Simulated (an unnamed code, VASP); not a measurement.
## Cross-check of InSe between VASP and the unnamed code

Wanted: the spread between two codes on one cell, functional and k mesh.

Program: the unnamed code. Level of theory: plane waves, with VASP 6.6.1 beside it; single point at PBEsol. Results are calculated unless marked as measured.

The database entry behind the starting cell differs from later determinations by our own check (c about 1.5 % long), so it need not match the best structure at ambient conditions.

### 1. The structure

The structure is trigonal, space group R3m (No. 160). The conventional cell has a = 4.000 Å, b = 4.000 Å, c = 25.320 Å, α = 90.00°, β = 90.00°, γ = 120.00°. Nearest to In lie 3 Se at 2.63 Å and 1 In at 2.82 Å. In has 3 Se at 2.64 Å and 1 In at 2.82 Å nearest. Nearest to Se lie 3 In at 2.63 Å. Nearest to Se lie 3 In at 2.64 Å. Farther neighbours and most contacts between anions are not listed.

Coordinates:

```
In Se
1.0
     2.00000    1.15470    8.44000
    -2.00000    1.15470    8.44000
     0.00000   -2.30940    8.44000
In Se
2 2
Direct
  0.88860 0.88860 0.88860
  0.00000 0.00000 0.00000
  0.17190 0.17190 0.17190
  0.38350 0.38350 0.38350
```

### 2. VASP: single point, PBEsol

With cell and atoms fixed, the geometry can't cause a difference; cores, projectors, grids and the points listed under the comparison can.

Lines of VASP's logs that name or quote its potential files are left out.

INCAR

```
SYSTEM = InSe
PREC = Accurate
ENCUT = 400
EDIFF = 1E-05
NELM = 100
ISMEAR = 0
SIGMA = 0.05
LREAL = .FALSE.
ALGO = Normal
GGA = PS
NBANDS = 25
LORBIT = 11
LWAVE = .FALSE.
LCHARG = .FALSE.
KPAR = 4
```

POSCAR

```
InSe
1.0
    2.0000000000      1.1547005384      8.4400000000
   -2.0000000000      1.1547005384      8.4400000000
    0.0000000000     -2.3094010768      8.4400000000
In Se
2 2
Direct
    0.8886000000      0.8886000000      0.8886000000
    0.0000000000      0.0000000000      0.0000000000
    0.1719000000      0.1719000000      0.1719000000
    0.3835000000      0.3835000000      0.3835000000
```

KPOINTS

```
Automatic mesh
0
Gamma
6 6 6
0 0 0
```

PAW data sets: In_d and Se (PBE family, release 64).

Started as:

```console
> mpirun -np 4 vasp_std
```

Numbers of over 12 decimals in the logs are rounded to 6 here.

The program printed:

```text
[banner, memory and clock lines left out]
running    4 mpi-ranks, on    1 nodes
 distrk:  each k-point on    1 cores,    4 groups
 distr:  one band on    1 cores,    1 groups

 POSCAR found type information on POSCAR InSe
 POSCAR found :  2 types and       4 ions
|                                                                             |
|               ----> ADVICE to this user running VASP <----                  |
|                                                                             |
|     You enforced a specific xc type in the INCAR file but a different       |
|     [... a line on the potential file left out ...]
|     I HOPE YOU KNOW WHAT YOU ARE DOING!                                     |
|                                                                             |

 LDA part: xc-table for (Slater+PW92), standard interpolation
 POSCAR, INCAR and KPOINTS ok, starting setup
 FFT: planning ... GRIDC
 FFT: planning ... GRID_SOFT
 FFT: planning ... GRID
 WAVECAR not read
 entering main loop
       N       E                     dE             d eps       ncg     rms          rms(c)
DAV:   1     0.305342862351E+03    0.30534E+03   -0.15129E+04  1600   0.139E+03
DAV:   2     0.182139938229E+02   -0.28713E+03   -0.28131E+03  1634   0.360E+02
DAV:   3    -0.147688208670E+02   -0.32983E+02   -0.32580E+02  2115   0.139E+02
DAV:   4    -0.159913676440E+02   -0.12225E+01   -0.12208E+01  1800   0.296E+01
DAV:   5    -0.160481802710E+02   -0.56813E-01   -0.56807E-01  2663   0.569E+00    0.652E+00
DAV:   6    -0.156159275206E+02    0.43225E+00   -0.93210E-01  2166   0.167E+01    0.393E+00
DAV:   7    -0.155844966500E+02    0.31431E-01   -0.34383E-01  2242   0.475E+00    0.110E+00
DAV:   8    -0.155809691521E+02    0.35275E-02   -0.31955E-02  2444   0.207E+00    0.552E-01
DAV:   9    -0.155810822231E+02   -0.11307E-03   -0.47174E-03  1904   0.494E-01    0.137E-01
DAV:  10    -0.155811042778E+02   -0.22055E-04   -0.32041E-04  2311   0.137E-01    0.696E-02
DAV:  11    -0.155811632442E+02   -0.58966E-04   -0.11913E-04  1757   0.107E-01    0.182E-02
DAV:  12    -0.155811595160E+02    0.37281E-05   -0.11022E-05  1173   0.462E-02
   1 F= -.15581160E+02 E0= -.15581160E+02  d E =-.629762E-08
```

Parts of OUTCAR (step 2):

```text
ion  position               nearest neighbor table
   1  0.889  0.889  0.889-   3 2.63   3 2.63   3 2.63   2 2.82
   2  0.000  0.000  0.000-   4 2.64   4 2.64   4 2.64   1 2.82
   3  0.172  0.172  0.172-   1 2.63   1 2.63   1 2.63
   4  0.383  0.383  0.383-   2 2.64   2 2.64   2 2.64

  LATTYP: Found a trigonal (rhomboedric) cell.
 ALAT       =     8.7502533297
 COS(alpha) =     0.8955162542

 Subroutine GETGRP returns: Found  6 space group operations
 (whereof  6 operations were pure point group operations)

The static configuration has the point symmetry C_3v.

 Found     32 irreducible k-points:

   k-points           NKPTS =     32   k-points in BZ     NKDIM =     32   number of bands    NBANDS=     25

   dimension x,y,z NGX =    60 NGY =   60 NGZ =   60
   dimension x,y,z NGXF=   120 NGYF=  120 NGZF=  120

   ENCUT  =  400.0 eV  29.40 Ry    5.42 a.u.  14.27 14.27 14.27*2*pi/ulx,y,z

   NELECT =      38.0000    total number of electrons

 k-points in reciprocal lattice and weights: Automatic mesh
   0.00000000  0.00000000  0.00000000       0.005
   0.16666667 -0.00000000  0.00000000       0.028
   0.33333333 -0.00000000  0.00000000       0.028
   0.50000000 -0.00000000  0.00000000       0.014
   0.16666667  0.16666667  0.00000000       0.028
   0.33333333  0.16666667  0.00000000       0.056
   0.50000000  0.16666667  0.00000000       0.056
  -0.33333333  0.16666667 -0.00000000       0.056
  -0.16666667  0.16666667  0.00000000       0.028
[...]
-0.33333333  0.50000000  0.33333333       0.028
   0.50000000  0.50000000  0.50000000       0.005

 average (electrostatic) potential at core
       1 -97.0128       2 -97.0087       3 -54.0565       4 -54.0505

 E-fermi :   4.1397

 k-point     1 :       0.0000    0.0000    0.0000
  band No.  band energies     occupation
    ...
     15       2.4231      2.00000
     16       2.6653      2.00000
     17       2.6653      2.00000
     18       2.7586      2.00000
     19       2.7586      2.00000
     20       5.5945      0.00000
     21       5.9633      0.00000
     22       8.3268      0.00000
     23       8.3268      0.00000
     24       9.0797      0.00000
    ...

 k-point     2 :       0.1667   -0.0000    0.0000
  band No.  band energies     occupation
    ...
     15       1.2169      2.00000
     16       2.1104      2.00000
     17       2.3390      2.00000
     18       2.4742      2.00000
     19       2.9077      2.00000
     20       6.0582      0.00000
     21       6.6414      0.00000
     22       7.6328      0.00000
     23       8.4346      0.00000
     24       8.5707      0.00000
    ...

 k-point     3 :       0.3333   -0.0000    0.0000
  band No.  band energies     occupation
    ...
     15       0.1111      2.00000
     16       1.8305      2.00000
     17       1.8394      2.00000
     18       1.9558      2.00000
     19       2.7738      2.00000
     20       5.4273      0.00000
     21       5.9532      0.00000
     22       7.6409      0.00000
     23       8.1232      0.00000
     24       8.7571      0.00000
    ...

  Total        0.4421961      0.4421961     -0.3263257      0.0000000      0.0000000      0.0000000
  in kB        6.0580446      6.0580446     -4.4706310      0.0000000      0.0000000      0.0000000
  external PRESSURE =       2.5484861 kB  Pullay stress =       0.0000000 kB

  energy-cutoff  :      400.00
  volume of cell :      116.95
      direct lattice vectors                 reciprocal lattice vectors
     2.000000000  1.154700538  8.440000000     0.250000000  0.144337567  0.039494471
    -2.000000000  1.154700538  8.440000000    -0.250000000  0.144337567  0.039494471
     0.000000000 -2.309401077  8.440000000     0.000000000 -0.288675135  0.039494471

 POSITION                                       TOTAL-FORCE (eV/Angst)
 -----------------------------------------------------------------------------------
      0.00000      0.00000     22.49935         0.000000     -0.000000      0.319944
      0.00000      0.00000      0.00000         0.000000     -0.000000     -0.301525
      0.00000      0.00000      4.35251         0.000000      0.000000     -0.106409
      0.00000      0.00000      9.71022         0.000000      0.000000      0.087990
 -----------------------------------------------------------------------------------
    total drift:                               -0.000000      0.000000      0.000546

  FREE ENERGIE OF THE ION-ELECTRON SYSTEM (eV)
  ---------------------------------------------------
  free  energy   TOTEN  =       -15.5811595160 eV

  energy  without entropy=      -15.5811595097  energy(sigma->0) =      -15.58115951

 total charge
# of ion       s       p       d       tot
------------------------------------------
    1        0.857   0.675   9.886  11.418
    2        0.857   0.673   9.886  11.416
    3        1.474   2.329   0.024   3.827
    4        1.475   2.328   0.024   3.826
--------------------------------------------------
tot          4.663   6.005  19.819  30.487

[... 3 further parts left out ...]
```

The run ends at a pressure of 0.25 GPa, with forces up to 0.32 eV/Å.

### 3. The unnamed code: single point, PBEsol

The unnamed code runs on its default PAW (the set named soft_2) files.

The same cell, functional, mesh and smearing now go to the unnamed code, which takes its cutoff from its data sets.

input.yaml

```yaml
crystal:
  lattice:
    - [2.0, 1.1547005384, 8.44]
    - [-2.0, 1.1547005384, 8.44]
    - [0.0, -2.3094010768, 8.44]
  atoms:
    - { symbol: In, position: [0.8886, 0.8886, 0.8886] }
    - { symbol: In, position: [0.0, 0.0, 0.0] }
    - { symbol: Se, position: [0.1719, 0.1719, 0.1719] }
    - { symbol: Se, position: [0.3835, 0.3835, 0.3835] }
hamiltonian:
  xc: pbesol
  pseudopotentials: { kind: paw }
kpoints:
  mp_grid: { grid: [6, 6, 6] }
scf:
  occupations: { method: gaussian, width: 0.05 }
  n_extra_bands: 5
output:
  forces: true
  stress: true
  eigenvalues: true
```

Started as:

```console
> dft run input.yaml --threads 2 --pin off --max-ram 4608MiB --backend cpu --events-out ev --progress --plain --runs-dir out
```

The program printed:

```text
basis.fft_grid_basis auto: the FFT boxes are laid along the combinations [[1, 0, -1], [0, 1, -1], [0, 0, 1]] of the cell's own vectors, 4.000, 4.000 and 8.750 Å long. The dense box has 27×27×60 points. Along the cell's own vectors, as sized, it would have 60×60×60, 4.94 times as many. Of the 6 symmetry operations that the crystal satisfies within crystal.symmetry.tolerance (time reversal apart; of a slab, those that  [...]
scf.n_extra_bands = 5 over 29 filled bands (N_el = 58.0): the run solves 34 bands
Engine: dft, aarch64-unknown-linux-gnu
Pseudopotentials: kind: paw
Pseudopotential: In, paw, valence charge 13, recommended cutoff 420 eV (normal), In.paw
Pseudopotential: Se, paw, valence charge 16, recommended cutoff 420 eV (normal), Se.paw
Functional definition: PBEsol
  exchange = pbesol_x
  correlation = pbesol_c
Crystal: 4 atoms, lattice volume = 116.948 Å³
Basis set: ecut = 420 eV, 2309 PW (Γ), FFT grids on a1−a3, a2−a3, a3, exchange–correlation on 54×54×120 points (8 copies of the dense FFT grid, shifted against one another)
Bands: 34, of which v1, the nominal top of the filled ones, is band 29 counted from 1 (28 counted from 0)
Symmetry: 6 space group operations
Space group: R3m (ITA 160), of the structure as read, at distance tolerance 4.9e-5 Å
k-points: 32 of 216 (time reversal used)
Non-local potential: In, projectors of the file, l = 0: 2, l = 1: 2, l = 2: 2, l = 3: 2
Non-local potential: Se, projectors of the file, l = 0: 2, l = 1: 2, l = 2: 3, l = 3: 1
PAW form: soft (Blöchl's): semilocal exchange-correlation on the pseudo side does not see the compensation charge
PAW frozen core: In, regenerated for the run's functional, and the local potential with it (the file was generated under x = pbe(κ = 0.804, μ = 0.219515), c = pbe(β = 0.066725))
PAW frozen core: Se, regenerated for the run's functional, and the local potential with it (the file was generated under x = pbe(κ = 0.804, μ = 0.219515), c = pbe(β = 0.066725))
PAW one-centre angular grid: In, 590 points (default); XC on 64 Gauss nodes
PAW one-centre angular grid: Se, 590 points (default); XC on 64 Gauss nodes
Initial density: superposition of atomic densities (neutral atoms: chi_scale 0, normalization atom), corrected by the library's trained network
Initial wavefunctions: pseudopotential atomic-orbital guess
Functional: x = pbesol(κ = 0.804, μ = 0.123457), c = pbesol(β = 0.046)
SCF iter   1: F=—  HF=-21901.159175 eV  |F-HF|=—  |Δ(HF+E_count)|=         —  Δρ=4.19e-3  dr2=4.56e-2  ethr=1.77e-3  ⟨swp⟩=6.3  Hψ=4584  notcnv=0
preconditioner: auto → Resta (q_TF=auto, 2.427 Å⁻¹)  ε∞=3.5  [insulator: Δε(μ)=0.330 eV  Ē_g=13.429 eV  σ=0.050 eV  W_gap=1.00  n_scr=30 (ndim 8)  ℏωp=21.2 eV  f_vac=0.086  D(μ)=0.00/eV (n_scr^D=0)  ε∞_Penn≈3.5]
SCF iter   2: F=—  HF=-21901.148082 eV  |F-HF|=—  |Δ(HF+E_count)|=   1.11e-2  Δρ=1.48e-3  dr2=2.69e-3  ethr=7.86e-5  ⟨swp⟩=2.2  Hψ=1534  notcnv=0  defer=31
SCF iter   3: F=—  HF=-21901.147740 eV  |F-HF|=—  |Δ(HF+E_count)|=   3.42e-4  Δρ=6.15e-4  dr2=5.47e-4  ethr=4.64e-6  ⟨swp⟩=2.0  Hψ=1526  notcnv=0  defer=31
SCF iter   4: F=—  HF=-21901.147812 eV  |F-HF|=—  |Δ(HF+E_count)|=   7.17e-5  Δρ=1.89e-4  dr2=5.35e-5  ethr=9.43e-7  ⟨swp⟩=2.0  Hψ=1284  notcnv=0  defer=31
SCF iter   5: F=—  HF=-21901.147841 eV  |F-HF|=—  |Δ(HF+E_count)|=   2.91e-5  Δρ=4.19e-5  dr2=2.40e-6  ethr=9.23e-8  ⟨swp⟩=2.0  Hψ=1322  notcnv=0  defer=31
SCF iter   6: F=—  HF=-21901.147844 eV  |F-HF|=—  |Δ(HF+E_count)|=   3.01e-6  Δρ=9.49e-6  dr2=1.41e-7  ethr=4.14e-9  ⟨swp⟩=2.2  Hψ=1628  notcnv=0  defer=31
SCF iter   7: F=-21901.147844 eV  HF=-21901.147844 eV  |F-HF|=6.21e-9  |Δ(HF+E_count)|=   1.64e-7  Δρ=3.16e-6  dr2=1.46e-8  ethr=1.72e-10  ⟨swp⟩=8.7  Hψ=4607  notcnv=0
SCF 1 converged in 7 iterations: F = -21901.147844 eV  dr2 = 1.46e-8
  greatest PAW one-centre occupation: 1.000 electrons in one spin orbital (limit 2), on the Se atom at site 2 (counted from 0), in its partial waves of l = 2
SCF converged after 7 iterations
Free energy (F): -21901.147844 eV
Harris-Foulkes:  -21901.147844 eV  (|F-HF|=6.21e-9)
Internal energy: -21901.147844 eV  (E = F + TS)
E sigma→0 (E₀):  -21901.147844 eV
Fermi energy:    7.317236 eV
--- Per-component energies (eV) ---
  E_band       = -920.927795
  E_kinetic    = 723.341991
  E_local      = -7924.263370  (includes V_loc(G=0)·N_el)
  E_nonlocal   = -448.440569
  E_hartree    = 3647.021021
  E_xc         = -632.965994
  E_vxc        = -395.085241  (∫ρ·V_xc dr)
  E_paw        = -11904.124650  (= ΣΔE_a)
  E_vpaw       = -170.525461  (= ΣTr[D̂ρ^β])
  E_aug_tail   = -0.001163  (compensation charges beyond the density's cutoff)
  E_ewald      = -5364.203816
  E_core_change = 2.488706  (= ΣΔE_core)
  E_smearing   = -0.000000  (= −TS)
  E_closure    = 0.000000  (closes the sum)
  Σ components = -21901.147844   (vs F -21901.147844, Δ=0.00e0)
--- Forces (eV/Å), atoms counted from 1 ---
  atom   1  In     0.00000000    -0.00000000     0.29842358
  atom   2  In     0.00000000     0.00000000    -0.28032747
  atom   3  Se     0.00000000     0.00000000    -0.08593969
  atom   4  Se     0.00000000    -0.00000000     0.06783093
  max |Σ_I F_I| component: 1.26e-5 eV/Å
--- Stress (GPa, compression-positive) ---
        0.529367       0.000000       0.000000
        0.000000       0.529367      -0.000000
        0.000000      -0.000000      -0.500404
  P = ⅓ Tr σ = 0.1861 GPa (1.861 kbar)
--- Band table (eV; the first three rows and the last of 32) ---
  k-point 0: bands = [... 25 lower, 5.8434, 5.8434, 5.9371, 5.9371, 8.7830, 9.1473, 11.5100, 11.5100, ... 1 higher]
  k-point 1: bands = [... 25 lower, 5.2883, 5.5179, 5.6533, 6.0820, 9.2412, 9.8243, 10.8137, 11.6199, ... 1 higher]
  k-point 2: bands = [... 25 lower, 5.0103, 5.0138, 5.1359, 5.9462, 8.6092, 9.1350, 10.8247, 11.3070, ... 1 higher]
  k-point 31: bands = [... 25 lower, 5.7747, 6.0123, 6.0123, 7.1463, 7.4882, 9.2124, 11.4257, 11.4257, ... 1 higher]
```

Wall time 4.5 s (2 threads of Arm Neoverse V2, shared host); peak memory 0.36 GiB; 8.5 s of CPU time.

The column dr2 measures how far the density is from self-consistency, as an energy; F and HF (Harris–Foulkes) agree once it is small.

The run ends at a pressure of 0.19 GPa, with forces up to 0.30 eV/Å.

### 4. Differences

Known differences besides the potentials themselves: the data sets hold 58 valence electrons in the unnamed code (default PAW (the set named soft_2) files) and 38 in VASP; the cutoff is 420 eV in the unnamed code and 400 eV in VASP; the unnamed code makes its cores anew for this functional, VASP keeps those of its PBE data sets; VASP leaves aspherical gradient terms in its spheres out (LASPH is not set), the unnamed code keeps them. Total energies have different zeros and are not compared.

Compared:

```tsv
quantity	unnamed code	VASP	difference
pressure (GPa)	0.19	0.25	-0.07
gap on the k mesh (eV)	0.342	0.326	+0.016
```

Forces (eV/Å; atoms numbered as in POSCAR):

```tsv
atom	unnamed code x, y, z	VASP x, y, z
In1	0.000, 0.000, 0.298	0.000, 0.000, 0.320
In2	0.000, 0.000, -0.280	0.000, 0.000, -0.302
Se3	0.000, 0.000, -0.086	0.000, 0.000, -0.106
Se4	0.000, 0.000, 0.068	0.000, 0.000, 0.088
```

The forces differ by 12 meV/Å r.m.s., which is 9.0 % of the r.m.s. force of 0.13 eV/Å (both taken over all components). A gap on the mesh is an upper bound, since the band edges may lie between its points. The unnamed code's pressure holds a Pulay correction of 0.03 GPa; VASP's holds none.

### 5. What the set-up changes

Further runs change the set-up of one program: the unnamed code's method, potentials or start, or VASP's data sets, cutoff or form of LDA. The table gives the unnamed code less VASP for each quantity, since a change that brings one quantity closer may part another.

```tsv
run	r.m.s. force difference (meV/Å)	pressure (GPa)	gap on the k mesh (eV)
as above	12	-0.069	0.016
cores kept as stored	11	-0.056	0.016
The unnamed code's larger PAW set (cutoff 620 eV)	12	-0.057	0.019
norm-conserving potentials (cutoff 1170 eV)	6.7	0.057	0.0060
```

Wall times of the further runs, in the table's order: the unnamed code 4.3 s, the unnamed code 13 s and the unnamed code 17 s, on 2 threads of Arm Neoverse V2, shared host.

### 6. Summary of results

```json
{
  "r.m.s. force difference (single point, PBEsol)": "12 meV/Å"
}
```

What this shows: The r.m.s. force difference is 12 meV/Å (single point, PBEsol), at about the 12 meV/Å picked in this series as the mark of a large difference. Single point, PBEsol, norm-conserving potentials (cutoff 1170 eV): r.m.s. force difference goes from 12 to 6.7 meV/Å; the difference in pressure goes from -0.069 to 0.057 GPa; the difference in gap on the k mesh goes from 0.016 to 0.0060 eV. 1 further run of this series is not shown here. How closely two codes agree says nothing of how well the functional describes the real material.

[Lines on the potential files, build, host, timing and source positions are cut from VASP's logs without a mark.]

[Logs are printed without paths, hosts, clocks, repeated set-up lines and the standing remarks that a program may print on its own settings, such as how far it seeks lower states.]

[Hosts, paths, dates, database ids (printed as entryN), source tags and the programs' standing remarks are cut or masked in the printed files.]
